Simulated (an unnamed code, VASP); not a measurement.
# CaBr in VASP and in the unnamed code

```
Ca Br
1.0
     3.86414   -0.09722    0.09044
    -2.01627    3.49228   -0.18091
     0.10023   -0.17364    4.39525
Ca Br
1 1
Direct
  0.02948 0.01474 0.00000
  0.30385 0.65193 0.50000
```

Alike in both runs: task single point; functional PBE; k mesh 12 × 12 × 8; occupations gaussian, width 0.1 eV; no spin polarisation.

```csv
,VASP,unnamed code
version,VASP 6.6.1,unnamed code
potentials or method,"VASP PAW PBE potentials, release 64 (Ca_sv, Br)","scalar-relativistic, plane waves, PAW"
plane-wave cutoff (eV),520,420
valence electrons in the cell,17,17
```

The unnamed code gave:

* gap on the k mesh at the Fermi level (eV): none
* pressure (GPa): 0.6
* largest component of the traceless stress (GPa): 1.34
* rms of the force components (eV/Å): 0.097

Problem. Estimate VASP's values.

Solution. gap on the k mesh at the Fermi level (eV): none; pressure (GPa): 0.7; largest component of the traceless stress (GPa): 1.36; rms of the force components (eV/Å): 0.098.

Atom by atom the forces differ by 0.001 eV/Å (rms over components). A gap of «none» marks a metal or a gap that the smearing closes. The functional is the same, so the differences come from potentials, cutoffs and numerics. The unnamed code warned: «near_symmetry_operations_not_taken».

Caveats: an odd number of electrons without spin polarisation forces a metal; a magnetic or distorted state may lie lower.

Cost of the runs:

- unnamed code: 78 s of wall time on 1 thread (processor not recorded), started by `dft run input.yaml --threads 1 --pin off --max-ram 1331MiB --backend cpu --events-out ev --progress --plain --runs-dir out`.

Each run was timed once on a shared host, so it is rough. A time includes anything else that the run computed. The unnamed code was a development build.
